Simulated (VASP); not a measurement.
VASP 6.6.1, r²SCAN single-point calculation, CaHN (database structure)

INCAR

```
METAGGA = R2SCAN
NSW = 0
IBRION = -1
ISIF = 2
PREC = Accurate
SIGMA = 0.01
LCHARG = .FALSE.
NELM = 120
ENCUT = 520
LREAL = .FALSE.
ALGO = Normal
ISMEAR = 0
EDIFF = 1E-7
LASPH = .TRUE.
NBANDS = 15
LWAVE = .FALSE.
```

KPOINTS

```
KPOINTS created by Atomic Simulation Environment
0
Gamma
10 10 10
0 0 0
```

KPOINTS_OPT

```
special points
9
Reciprocal
0.0000000000 0.0000000000 0.0000000000 1
0.0000000000 0.0000000000 0.5000000000 1
0.2500000000 0.2500000000 0.2500000000 1
0.0000000000 0.5000000000 0.0000000000 1
0.5000000000 0.5000000000 -0.5000000000 1
0.3469015169 0.6530984831 -0.3469015169 1
-0.3469015169 0.3469015169 0.3469015169 1
-0.1938030337 0.1938030337 0.5000000000 1
0.5000000000 0.5000000000 -0.1938030337 1
```

POSCAR

```
Ca H  N
 1.0000000000000000
    -1.7612453025867962    1.7612453025867962    2.8289453934056015
     1.7612453025867962   -1.7612453025867962    2.8289453934056015
     1.7612453025867962    1.7612453025867962   -2.8289453934056015
 Ca  H   N
   1   1   1
Cartesian
 -0.0000000000000000  0.0000000000000000  0.2956285599358415
  0.0000000000000000 -0.0000000000000000  3.6196780763226895
  0.0000000000000000 -0.0000000000000000  2.5912734264651376
```

VASP ran with the recommended PBE PAW datasets (16 valence electrons in the cell).

Command

```
mpirun -np 1 vasp_std
```

OSZICAR

```
N       E                     dE             d eps       ncg     rms          rms(c)
DAV:   1     0.993689223535E+02    0.99369E+02   -0.76840E+03  3068   0.105E+03
DAV:   2    -0.220239109058E+02   -0.12139E+03   -0.11338E+03  3830   0.287E+02
DAV:   3    -0.282752906284E+02   -0.62514E+01   -0.61797E+01  4243   0.615E+01
DAV:   4    -0.286388857792E+02   -0.36360E+00   -0.36325E+00  4115   0.121E+01
DAV:   5    -0.286413881474E+02   -0.25024E-02   -0.25022E-02  3946   0.116E+00    0.863E+00
DAV:   6    -0.221506145627E+02    0.64908E+01   -0.53226E+00  4236   0.212E+01    0.333E+00
DAV:   7    -0.222982426976E+02   -0.14763E+00   -0.46413E-01  3130   0.515E+00    0.245E+00
DAV:   8    -0.223131602910E+02   -0.14918E-01   -0.12233E-01  3221   0.343E+00    0.939E-01
DAV:   9    -0.222980841543E+02    0.15076E-01   -0.42056E-02  3823   0.172E+00    0.174E-01
DAV:  10    -0.222982176439E+02   -0.13349E-03   -0.24595E-03  3452   0.467E-01    0.548E-02
DAV:  11    -0.222982480316E+02   -0.30388E-04   -0.15138E-04  3704   0.128E-01    0.245E-02
DAV:  12    -0.222982544477E+02   -0.64161E-05   -0.79881E-05  3865   0.553E-02    0.138E-02
DAV:  13    -0.222982517807E+02    0.26670E-05   -0.11125E-05  3508   0.278E-02    0.277E-03
DAV:  14    -0.222982518905E+02   -0.10978E-06   -0.55967E-07  3431   0.732E-03    0.100E-03
DAV:  15    -0.222982518908E+02   -0.25466E-09   -0.31747E-08  2083   0.189E-03
   1 F= -.22298252E+02 E0= -.22298252E+02  d E =-.235247-153
       N       E                     dE             ncg
DAV:   1     0.159683444171E+04   -0.59422E+04      270
DAV:   2     0.575547675971E+03   -0.10213E+04      312
DAV:   3     0.528666795079E+03   -0.46881E+02      423
DAV:   4     0.526919788337E+03   -0.17470E+01      316
DAV:   5     0.526891973966E+03   -0.27814E-01      386
DAV:   6     0.526891767325E+03   -0.20664E-03      322
DAV:   7     0.526891765470E+03   -0.18551E-05      400
DAV:   8     0.526891765449E+03   -0.20198E-07      241
```

From OUTCAR

```
k-points           NKPTS =    102   k-points in BZ     NKDIM =    102   number of bands    NBANDS=     15

   NELECT =      16.0000    total number of electrons

   dimension x,y,z NGX =    28 NGY =   28 NGZ =   28
   dimension x,y,z NGXF=    56 NGYF=   56 NGZF=   56

  energy-cutoff  :      520.00
  volume of cell :       35.10
      direct lattice vectors                 reciprocal lattice vectors
    -1.761245303  1.761245303  2.828945393     0.000000000  0.283890040  0.176744309
     1.761245303 -1.761245303  2.828945393     0.283890040  0.000000000  0.176744309
     1.761245303  1.761245303 -2.828945393     0.283890040  0.283890040  0.000000000

 k-points in reciprocal lattice and weights: KPOINTS created by Atomic Simulation Env
   0.00000000  0.00000000  0.00000000       0.001
   0.10000000  0.00000000 -0.00000000       0.008
   0.20000000  0.00000000 -0.00000000       0.008
   0.30000000  0.00000000  0.00000000       0.008
   0.40000000  0.00000000  0.00000000       0.008
   0.50000000  0.00000000 -0.00000000       0.004
   0.10000000  0.10000000 -0.00000000       0.008
   0.20000000  0.10000000 -0.00000000       0.016
   ...

 E-fermi :   2.6742

 k-point     1 :       0.0000    0.0000    0.0000
  band No.  band energies     occupation
      1     -38.0596      2.00000
      2     -18.2064      2.00000
      3     -18.0565      2.00000
      4     -18.0565      2.00000
      5     -12.5748      2.00000
      6      -1.3340      2.00000
      7       2.4891      2.00000
      8       2.4891      2.00000
      9       5.2486      0.00000
     10       7.4168      0.00000
     11       8.5174      0.00000
     12       8.5174      0.00000
     13       8.5884      0.00000
     14       9.4982      0.00000
     15      15.2899      0.00000

 k-point     2 :       0.1000    0.0000   -0.0000
  band No.  band energies     occupation
      1     -38.0557      2.00000
      2     -18.2257      2.00000
      3     -18.0965      2.00000
      4     -18.0567      2.00000
      5     -12.4901      2.00000
      6      -1.4529      2.00000
      7       2.1627      2.00000
      8       2.4041      2.00000
      9       5.6475      0.00000
     10       7.4689      0.00000
     11       8.1593      0.00000
     12       8.4288      0.00000
     13       9.2336      0.00000
     14       9.8763      0.00000
     15      15.5909      0.00000

 k-point     3 :       0.2000    0.0000   -0.0000
  band No.  band energies     occupation
      1     -38.0455      2.00000
      2     -18.3105      2.00000
      3     -18.1613      2.00000
      4     -18.0574      2.00000
      5     -12.2720      2.00000
      6      -1.7605      2.00000
      7       1.5352      2.00000
      8       2.1846      2.00000
      9       6.3851      0.00000
     10       7.6277      0.00000
     11       8.3408      0.00000
     12       8.5011      0.00000
     13       9.9913      0.00000
     14      10.5683      0.00000
     15      15.7885      0.00000

 k-point     4 :       0.3000    0.0000    0.0000
  band No.  band energies     occupation
      1     -38.0329      2.00000
      2     -18.4497      2.00000
      3     -18.1967      2.00000
      4     -18.0582      2.00000
      5     -12.0072      2.00000
      6      -2.1365      2.00000
      7       0.9630      2.00000
      8       1.9219      2.00000
      9       6.8504      0.00000
     10       8.2289      0.00000
     11       8.8805      0.00000
     12       8.9654      0.00000
     13      10.6300      0.00000
     14      11.1301      0.00000
     15      15.1066      0.00000

 k-point     5 :       0.4000    0.0000    0.0000
  band No.  band energies     occupation
      1     -38.0226      2.00000
      2     -18.5641      2.00000
      3     -18.2165      2.00000
      4     -18.0588      2.00000
      5     -11.7949      2.00000
      6      -2.4397      2.00000
      7       0.5856      2.00000
      8       1.7176      2.00000
      9       7.1844      0.00000
     10       8.7401      0.00000
     11       9.4257      0.00000
     12       9.7091      0.00000
     13      11.2364      0.00000
     14      11.3130      0.00000
     15      14.0732      0.00000

 k-point     6 :       0.5000    0.0000   -0.0000
  band No.  band energies     occupation
      1     -38.0187      2.00000
      2     -18.6070      2.00000
      3     -18.2233      2.00000
      4     -18.0590      2.00000
      5     -11.7138      2.00000
      6      -2.5556      2.00000
      7       0.4554      2.00000
      8       1.6416      2.00000
      9       7.3772      0.00000
     10       8.7981      0.00000
     11       9.7395      0.00000
     12      10.0805      0.00000
     13      11.2587      0.00000
     14      11.7952      0.00000
     15      13.3041      0.00000

 k-point     7 :       0.1000    0.1000   -0.0000
  band No.  band energies     occupation
      1     -38.0503      2.00000
      2     -18.2717      2.00000
      3     -18.1043      2.00000
      4     -18.0819      2.00000
      5     -12.3807      2.00000
      6      -1.7130      2.00000
      7       1.9508      2.00000
      8       2.2847      2.00000
      9       6.2035      0.00000
     10       7.4608      0.00000
     11       8.3433      0.00000
     12       8.6278      0.00000
     13       9.2621      0.00000
     14      10.3288      0.00000
     15      15.9571      0.00000

 k-point     8 :       0.2000    0.1000   -0.0000
  band No.  band energies     occupation
      1     -38.0396      2.00000
      2     -18.3637      2.00000
      3     -18.1538      2.00000
      4     -18.0896      2.00000
      5     -12.1718      2.00000
      6      -2.0485      2.00000
      7       1.4676      2.00000
      8       2.0546      2.00000
      9       6.9192      0.00000
     10       7.6961      0.00000
     11       8.6537      0.00000
     12       8.9147      0.00000
     13       9.8517      0.00000
     14      10.8542      0.00000
     15      15.7115      0.00000

 k-point     9 :       0.3000    0.1000    0.0000
  band No.  band energies     occupation
      1     -38.0276      2.00000
      2     -18.4788      2.00000
      3     -18.1963      2.00000
      4     -18.0891      2.00000
      5     -11.9462      2.00000
      6      -2.3451      2.00000
      7       0.9799      2.00000
      8       1.8134      2.00000
      9       7.2869      0.00000
     10       8.3114      0.00000
     11       9.0608      0.00000
     12       9.4678      0.00000
     13      10.6260      0.00000
     14      11.1894      0.00000
     15      14.5021      0.00000

 k-point    10 :       0.4000    0.1000   -0.0000
  band No.  band energies     occupation
      1     -38.0189      2.00000
      2     -18.5634      2.00000
      3     -18.2217      2.00000
      4     -18.0866      2.00000
      5     -11.7882      2.00000
      6      -2.5037      2.00000
      7       0.6390      2.00000
      8       1.6422      2.00000
      9       7.4576      0.00000
     10       8.6353      0.00000
     11       9.6350      0.00000
     12       9.8627      0.00000
     13      11.1249      0.00000
     14      11.7688      0.00000
     15      13.3952      0.00000

 k-point    11 :       0.5000    0.1000   -0.0000
  band No.  band energies     occupation
      1     -38.0169      2.00000
      2     -18.5804      2.00000
      3     -18.2315      2.00000
      4     -18.0828      2.00000
      5     -11.7556      2.00000
      6      -2.4605      2.00000
      7       0.5043      2.00000
      8       1.5964      2.00000
      9       7.2699      0.00000
     10       8.7111      0.00000
     11       9.7269      0.00000
     12      10.0542      0.00000
     13      11.2922      0.00000
     14      11.8197      0.00000
     15      13.4559      0.00000

 k-point    12 :      -0.4000    0.1000    0.0000
  band No.  band energies     occupation
      1     -38.0223      2.00000
      2     -18.5198      2.00000
      3     -18.2272      2.00000
      4     -18.0792      2.00000
      5     -11.8600      2.00000
      6      -2.2170      2.00000
      7       0.5921      2.00000
      8       1.6901      2.00000
      9       6.8946      0.00000
     10       8.3009      0.00000
     11       9.4721      0.00000
     12       9.8049      0.00000
     13      10.9367      0.00000
     14      11.4475      0.00000
     15      14.5734      0.00000

 k-point    13 :      -0.3000    0.1000   -0.0000
  band No.  band energies     occupation
      1     -38.0331      2.00000
      2     -18.3990      2.00000
      3     -18.2113      2.00000
      4     -18.0776      2.00000
      5     -12.0628      2.00000
      6      -1.8572      2.00000
      7       0.8987      2.00000
      8       1.8933      2.00000
      9       6.5755      0.00000
     10       7.6197      0.00000
     11       9.0144      0.00000
     12       9.1510      0.00000
     13      10.3078      0.00000
     14      11.2834      0.00000
     15      15.5579      0.00000

 ...

  Total        0.0983734      0.0983734      0.2351828      0.0000000      0.0000000      0.0000000
  in kB        4.4901825      4.4901825     10.7347477      0.0000000      0.0000000      0.0000000
  external PRESSURE =       6.5717042 kB  Pullay stress =       0.0000000 kB

 POSITION                                       TOTAL-FORCE (eV/Angst)
 -----------------------------------------------------------------------------------
      0.00000      0.00000      0.29563        -0.000000     -0.000000     -0.047753
      0.00000      0.00000      3.61968         0.000000      0.000000      0.090578
      0.00000      0.00000      2.59127         0.000000      0.000000     -0.042824
 -----------------------------------------------------------------------------------
    total drift:                               -0.000000     -0.000000     -0.003712

  FREE ENERGIE OF THE ION-ELECTRON SYSTEM (eV)
  ---------------------------------------------------
  free  energy   TOTEN  =       -22.2982518908 eV

  energy  without entropy=      -22.2982518908  energy(sigma->0) =      -22.29825189
```

```json
{
 "gap between bands v and c": "2.76 eV",
 "least direct gap": "2.76 eV",
 "pressure": "0.7 GPa",
 "largest force": "0.09 eV/Å"
}
```

Band v is the last that the valence electrons fill when counted band by band, and c is the next.

The run took about 2.6 min on one core of a shared host (Intel Xeon Platinum 8488C) and held 0.24 GiB at most.
